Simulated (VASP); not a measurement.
# K2LiAlH6 (Fm-3m) in VASP: notebook, part 3 of 3

VASP 6.6.1. Earlier steps stand in the parts before.

### 6 Single point, r2SCAN (11.40 Å³/atom)

This run uses another cell than the first one, of 11.40 Å³/atom.

POSCAR reads:

```
K2LiAlH6
1.0
    0.0000000000      3.8484177305      3.8484177305
    3.8484177305      0.0000000000      3.8484177305
    3.8484177305      3.8484177305      0.0000000000
K Li Al H
2 1 1 6
Direct
    0.7500000000      0.7500000000      0.7500000000
    0.2500000000      0.2500000000      0.2500000000
    0.5000000000      0.5000000000      0.5000000000
    0.0000000000      0.0000000000      0.0000000000
    0.7704477087      0.2295522913      0.2295522913
    0.7704477087      0.2295522913      0.7704477087
    0.2295522913      0.7704477087      0.7704477087
    0.2295522913      0.7704477087      0.2295522913
    0.2295522913      0.2295522913      0.7704477087
    0.7704477087      0.7704477087      0.2295522913
```

INCAR.step1 reads:

```
  PREC = Accurate
  ENCUT = 520
  ISMEAR = 0
  SIGMA = 0.02
  LREAL = F
  LASPH = T
  NELM = 60
  NBANDS = 26
  GGA = PE
  ALGO = Normal
  EDIFF = 1E-4
  LWAVE = T
  LCHARG = F
```

INCAR.step2 reads:

```
  PREC = Accurate
  ENCUT = 520
  EDIFF = 1E-6
  ISMEAR = 0
  SIGMA = 0.02
  LREAL = F
  LASPH = T
  NELM = 60
  ALGO = Normal
  ISIF = 2
  LWAVE = F
  LCHARG = T
  METAGGA = R2SCAN
  LMIXTAU = T
  LELF = T
  LVHAR = T
  NBANDS = 26
  ISTART = 1
```

KPOINTS reads:

```
regular mesh
0
Gamma
  6 6 6
```

Potentials or basis: VASP PAW PBE potentials, release 64 (K_sv, Li_sv, Al, H).

The run is started by

```console
> cat potpaw_PBE.64/K_sv/POTCAR potpaw_PBE.64/Li_sv/POTCAR potpaw_PBE.64/Al/POTCAR potpaw_PBE.64/H/POTCAR > POTCAR
> cp INCAR.step1 INCAR
> mpirun -np 1 vasp_std > vasp.out
> cp INCAR.step2 INCAR
> mpirun -np 1 vasp_std > vasp.out
```

OUTCAR:

```text
PREC = Accurate
   ENCUT = 520
   EDIFF = 1E-6
   ISMEAR = 0
   LREAL = F
   LASPH = T
   NELM = 60
   ISIF = 2
   METAGGA = R2SCAN
   ISTART = 1

 ion  position               nearest neighbor table
   1  0.750  0.750  0.750-   4 3.33   4 3.33   4 3.33   4 3.33
   2  0.250  0.250  0.250-   4 3.33   4 3.33   4 3.33   4 3.33
   3  0.500  0.500  0.500-
   4  0.000  0.000  0.000-   5 1.77   6 1.77   7 1.77   8 1.77   9 1.77  10 1.77   1 3.33   1 3.33
                             1 3.33   2 3.33   1 3.33   2 3.33   2 3.33   2 3.33
   5  0.770  0.230  0.230-   4 1.77
   6  0.770  0.230  0.770-   4 1.77
   7  0.230  0.770  0.770-   4 1.77
   8  0.230  0.770  0.230-   4 1.77
   9  0.230  0.230  0.770-   4 1.77
  10  0.770  0.770  0.230-   4 1.77

  LATTYP: Found a face centered cubic cell.
 ALAT       =     7.6968354610

  Lattice vectors:

 A1 = (   0.0000000000,   3.8484177305,   3.8484177305)
 A2 = (   3.8484177305,   0.0000000000,   3.8484177305)
 A3 = (   3.8484177305,   3.8484177305,   0.0000000000)

Analysis of symmetry for initial positions (statically):
=====================================================================
 Subroutine PRICEL returns:
 Original cell was already a primitive cell.

 Routine SETGRP: Setting up the symmetry group for a
 face centered cubic supercell.

 Subroutine GETGRP returns: Found 48 space group operations
 (whereof 48 operations were pure point group operations)
 out of a pool of 48 trial point group operations.

The static configuration has the point symmetry O_h .

Analysis of symmetry for dynamics (positions and initial velocities):
=====================================================================
 Subroutine PRICEL returns:
 Original cell was already a primitive cell.

 Routine SETGRP: Setting up the symmetry group for a
 face centered cubic supercell.

[... 136 lines left out ...]
   METAGGA = R2SCAN    functional components
   LHFCALC =     F    Hartree Fock is set to
   AEXX    =    0.0000 exact exchange contribution
   IVDW    =     0    specifies the selected vdW correction
   LEPSILON=     F    determine dielectric tensor
   LRPA    =     F    only Hartree local field effects (RPA)
 non-spin polarized calculation
 Gauss-broadening in eV      SIGMA  =   0.02
  energy-cutoff  :      520.00
  volume of cell :      113.99
 maximum number of plane-waves:      3119
   NGX = 21   NGY = 21   NGZ = 21

 number of electron      29.9999982 magnetization

 Free energy of the ion-electron system (eV)
  ---------------------------------------------------
  ext. energy  EPLUGINS =         0.00000000
  ---------------------------------------------------
  free energy    TOTEN  =       -45.51788989 eV

  energy without entropy =      -45.51788989  energy(sigma->0) =      -45.51788989

 E-fermi :   0.4075     XC(G=0):  -8.9928

 val. band max:        0.2215875761   @ k =   0.5000   0.5000   0.0000
 cond. band min:       3.4551928893   @ k =   0.0000   0.0000   0.0000
 fundamental gap:      3.2336053132
 Fermi energy:         0.4074737315

 k-point     1 :       0.0000    0.0000    0.0000
  band No.  band energies     occupation
      1     -46.3977      2.00000
      2     -29.9160      2.00000
      3     -29.8587      2.00000
      4     -12.7731      2.00000
      5     -12.7731      2.00000
      6     -12.7731      2.00000
[... 453 lines left out ...]
     25       9.6300      0.00000
     26       9.6635      0.00000

------------------------ aborting loop because EDIFF is reached ----------------------------------------

  FORCE on cell =-STRESS in cart. coord.  units (eV):
  Direction    XX          YY          ZZ          XY          YZ          ZX
  --------------------------------------------------------------------------------------
  -------------------------------------------------------------------------------------
  Total        0.6610943      0.6610943      0.6610943      0.0000000     -0.0000000      0.0000000
  in kB        9.2917464      9.2917464      9.2917464      0.0000000     -0.0000000      0.0000000
  external PRESSURE =       9.2917464 kB  Pullay stress =       0.0000000 kB

 VOLUME and BASIS-vectors are now :
 -----------------------------------------------------------------------------
  energy-cutoff  :      520.00
  volume of cell :      113.99
      direct lattice vectors                 reciprocal lattice vectors
     0.000000000  3.848417731  3.848417731    -0.129923526  0.129923526  0.129923526
     3.848417731  0.000000000  3.848417731     0.129923526 -0.129923526  0.129923526
     3.848417731  3.848417731  0.000000000     0.129923526  0.129923526 -0.129923526

 POSITION                                       TOTAL-FORCE (eV/Angst)
 -----------------------------------------------------------------------------------
      5.77263      5.77263      5.77263        -0.000000     -0.000000      0.000000
      1.92421      1.92421      1.92421         0.000000     -0.000000     -0.000000
      3.84842      3.84842      3.84842        -0.000000     -0.000000      0.000000
      0.00000      0.00000      0.00000        -0.000000     -0.000000      0.000000
      1.76683      3.84842      3.84842        -0.004232     -0.000000      0.000000
      3.84842      5.93001      3.84842        -0.000000      0.004232      0.000000
      5.93001      3.84842      3.84842         0.004232     -0.000000      0.000000
      3.84842      1.76683      3.84842        -0.000000     -0.004232      0.000000
      3.84842      3.84842      1.76683        -0.000000     -0.000000     -0.004232
      3.84842      3.84842      5.93001        -0.000000     -0.000000      0.004232
 -----------------------------------------------------------------------------------
    total drift:                               -0.000000     -0.000000      0.000000

  FREE ENERGIE OF THE ION-ELECTRON SYSTEM (eV)
  ---------------------------------------------------
  free  energy   TOTEN  =       -45.5178898899 eV

  energy  without entropy=      -45.5178898899  energy(sigma->0) =      -45.51788989
```

OUTCAR.step1:

```text
PREC = Accurate
   ENCUT = 520
   ISMEAR = 0
   LREAL = F
[... 706 lines left out ...]
      5.93001      3.84842      3.84842        -0.083718     -0.000000      0.000000
      3.84842      1.76683      3.84842         0.000000      0.083718      0.000000
      3.84842      3.84842      1.76683         0.000000     -0.000000      0.083718
      3.84842      3.84842      5.93001         0.000000     -0.000000     -0.083718
 -----------------------------------------------------------------------------------
    total drift:                               -0.000000     -0.000000      0.000000

  FREE ENERGIE OF THE ION-ELECTRON SYSTEM (eV)
  ---------------------------------------------------
  free  energy   TOTEN  =       -30.7012125013 eV

  energy  without entropy=      -30.7012125013  energy(sigma->0) =      -30.70121250
```

OSZICAR.step1:

```text
N       E                     dE             d eps       ncg     rms          rms(c)
DAV:   1     0.164809194377E+03    0.16481E+03   -0.12697E+04   832   0.104E+03
DAV:   2    -0.174436703206E+02   -0.18225E+03   -0.17363E+03   950   0.294E+02
DAV:   3    -0.322056509720E+02   -0.14762E+02   -0.14678E+02  1464   0.623E+01
DAV:   4    -0.329366707971E+02   -0.73102E+00   -0.72743E+00  1166   0.124E+01
DAV:   5    -0.329754275141E+02   -0.38757E-01   -0.38752E-01  1262   0.233E+00    0.911E+00
DAV:   6    -0.312692960976E+02    0.17061E+01   -0.90020E-01   976   0.510E+00    0.580E+00
DAV:   7    -0.306730628280E+02    0.59623E+00   -0.16472E+00   994   0.559E+00    0.282E+00
DAV:   8    -0.307084306385E+02   -0.35368E-01   -0.24500E-01  1112   0.295E+00    0.129E+00
DAV:   9    -0.307005230341E+02    0.79076E-02   -0.11136E-02  1126   0.739E-01    0.355E-01
DAV:  10    -0.307011923728E+02   -0.66934E-03   -0.28764E-03  1214   0.231E-01    0.518E-02
DAV:  11    -0.307012125013E+02   -0.20129E-04   -0.22967E-04   948   0.765E-02
   1 F= -.30701213E+02 E0= -.30701213E+02  d E =-.252044E-31
```

Wall time 2.2 min (1 thread of Intel Xeon 8481C, shared host); peak memory 0.28 GiB.

What came out:

```
Free energy            : -45.5179 eV
Largest force          : 0.004 eV/Å
Band gap on the k mesh : 3.23 eV (least direct gap 3.75 eV)
```

Forces in eV/Å, atoms in the order of the input:
```
K    0.000  0.000  0.000
K    0.000  0.000  0.000
Li   0.000  0.000  0.000
Al   0.000  0.000  0.000
H   -0.004  0.000  0.000
H    0.000  0.004  0.000
H    0.004  0.000  0.000
H    0.000 -0.004  0.000
H    0.000  0.000 -0.004
H    0.000  0.000  0.004
```

Caveat: the cutoff is under 1.25 times the usual one of these potentials, so pressure, stress and relaxed cells hold a basis-set (Pulay) error; the PAW data sets were made with another functional, which shifts forces and pressure a little. A k mesh can miss the band edges.

### 7 Summary

| task | cell | gap on the mesh (eV) |
| --- | --- | --- |
| relaxation of the atoms | atoms relaxed from a = 5.606 Å, angles 60.0°, 10 atoms, atomic positions A | 2.96 |
| single point | a = 5.552 Å, angles 60.0°, 10 atoms, atomic positions A | 3.05 |
| relaxation of the atoms | atoms relaxed from a = 5.269 Å, angles 60.0°, 10 atoms, atomic positions B | 3.57 |
| single point | a = 5.498 Å, angles 60.0°, 10 atoms, atomic positions C | 3.14 |
| single point | a = 5.442 Å, angles 60.0°, 10 atoms, atomic positions D | 3.23 |

Alike in all rows: level r2SCAN; potentials or basis VASP PAW PBE potentials, release 64 (K_sv, Li_sv, Al, H); no spin polarisation; k mesh 6 × 6 × 6; cutoff (eV) 520; smearing gaussian 0.02 eV.

Caveats: the cutoff is under 1.25 times the usual one of these potentials, so pressure, stress and relaxed cells hold a basis-set (Pulay) error; the PAW data sets were made with another functional, which shifts forces and pressure a little.

Absolute energies hang on the potentials; compare differences alone.
